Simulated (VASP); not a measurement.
# CdTe, ion-clamped dielectric tensor: which settings are enough?

CdTe, F-43m (no. 216), 2 atoms in the cell. PBEsol, ion-clamped dielectric tensor and Born charges; PAW potentials Te, Cd (PBE set). VASP 6.6.1.

Wanted: ion-clamped dielectric constant, mean within 1 %; Born charges within 0.02 e.

Geometry: relaxed with this functional.

POSCAR:
```
CdTe
1.0
    0.0000000000      3.2489395751      3.2489395751
    3.2489395751      0.0000000000      3.2489395751
    3.2489395751      3.2489395751      0.0000000000
Te Cd
1 1
Direct
    0.7500000000      0.7500000000      0.7500000000
    0.0000000000      0.0000000000      0.0000000000
```

The series start from k mesh: 8x8x8; Plane-wave cutoff (eV): 360; SCF threshold (eV): 1e-8; Precision mode: Accurate; Projectors in real space: False. Each series keeps the choices made before it, and each single choice may use up half of a tolerance.

## k mesh

| k mesh | Ion-clamped dielectric constant, mean | Born charges, largest deviation (e) | Time (s) |
|---|---|---|---|
| 4x4x4 | 41.16 | 1.353 | 34 |
| 6x6x6 | 17.56 | 0.319 | 49 |
| 8x8x8 | 12.25 | 0.099 | 81 |
| 10x10x10 | 10.49 | 0.036 | 118 |
| 14x14x14 | 9.437 | 0.004 | 257 |
| 16x16x16 (reference) | 9.269 | 0.000 | 398 |

Chosen: 16x16x16; the next looser run is off by more than half of the tolerance, so convergence isn't shown beyond this value.

## Plane-wave cutoff (eV)

| Plane-wave cutoff (eV) | Ion-clamped dielectric constant, mean | Born charges, largest deviation (e) |
|---|---|---|
| 220 | 9.248 | 0.068 |
| 280 | 9.281 | 0.003 |
| 320 | 9.28 | 0.002 |
| 360 | 9.269 | 0.003 |
| 440 (reference) | 9.253 | 0.000 |

Chosen: 280, the loosest value from which every tighter one stays within half of the tolerance.

## SCF threshold (eV)

| SCF threshold (eV) | Ion-clamped dielectric constant, mean | Born charges, largest deviation (e) | Time (s) |
|---|---|---|---|
| 1e-6 | 9.281 | 0.000 | 280 |
| 1e-7 | 9.281 | 0.000 | 339 |
| 1e-8 (reference) | 9.281 | 0.000 | 408 |

Chosen: 1e-6.

## Precision mode

| Precision mode | Ion-clamped dielectric constant, mean | Born charges, largest deviation (e) | SCF iterations | Time (s) |
|---|---|---|---|---|
| Accurate | 9.281 | 0.000 | 91 | 280 |
| Normal | 9.281 | 0.000 | 93 | 129 |
| Single | 9.28 | 0.000 | 95 | 247 |

Chosen: Normal, the fastest of those that stay within half of the tolerance.

## Projectors in real space

| Projectors in real space | Ion-clamped dielectric constant, mean | Born charges, largest deviation (e) | SCF iterations | Time (s) |
|---|---|---|---|---|
| False | 9.281 | 0.000 | 93 | 129 |
| Auto | 9.276 | 0.001 | 89 | 150 |

Chosen: False; no other choice that stays within half of the tolerance saves 30 % of the time.

## All choices together

| Input | Ion-clamped dielectric constant, mean | Born charges, largest deviation (e) |
|---|---|---|
| program defaults, k mesh 4x4x4 (naive) | 41.49 | 1.360 |
| chosen settings | 9.281 | 0.003 |
| reference settings throughout | 9.253 | 0.000 |

The chosen settings stay within the tolerance of the reference run, but the reference itself isn't shown to be converged in: k mesh.

## The input

INCAR:
```
SYSTEM = CdTe
  PREC = Normal
  ENCUT = 280
  EDIFF = 1E-6
  ISMEAR = 0
  SIGMA = 0.02
  LREAL = .FALSE.
  LASPH = .TRUE.
  ALGO = Normal
  NELM = 120
  LWAVE = .FALSE.
  LCHARG = .FALSE.
  GGA = PS
  LEPSILON = .TRUE.
  KPAR = 2
```

KPOINTS:
```
Automatic mesh
0
Gamma
  16 16 16
  0 0 0
```

Commands:
```
cat potpaw_PBE.64/Te/POTCAR potpaw_PBE.64/Cd/POTCAR > POTCAR
mpirun -np 2 vasp_std > vasp.out
```

Limits: the cell was relaxed beforehand at a higher cutoff and on a dense mesh; whether these settings would do for relaxing it wasn't tried.

The chosen input took VASP 6.6.1 129 s on 2 cores (Intel Xeon 6975P-C (Granite Rapids)), a shared host.

## An input that fails: band parallelism (NCORE) with linear response

VASP's message: VASP internal routines have requested a change of the k-point set. Unfortunately, this is only possible if NPAR=number of nodes. Please remove the tag NPAR from the INCAR file and restart the ….

Changes against the starting input:
```
- KPAR = 2
+ KPAR = 1
+ NCORE = 2
```
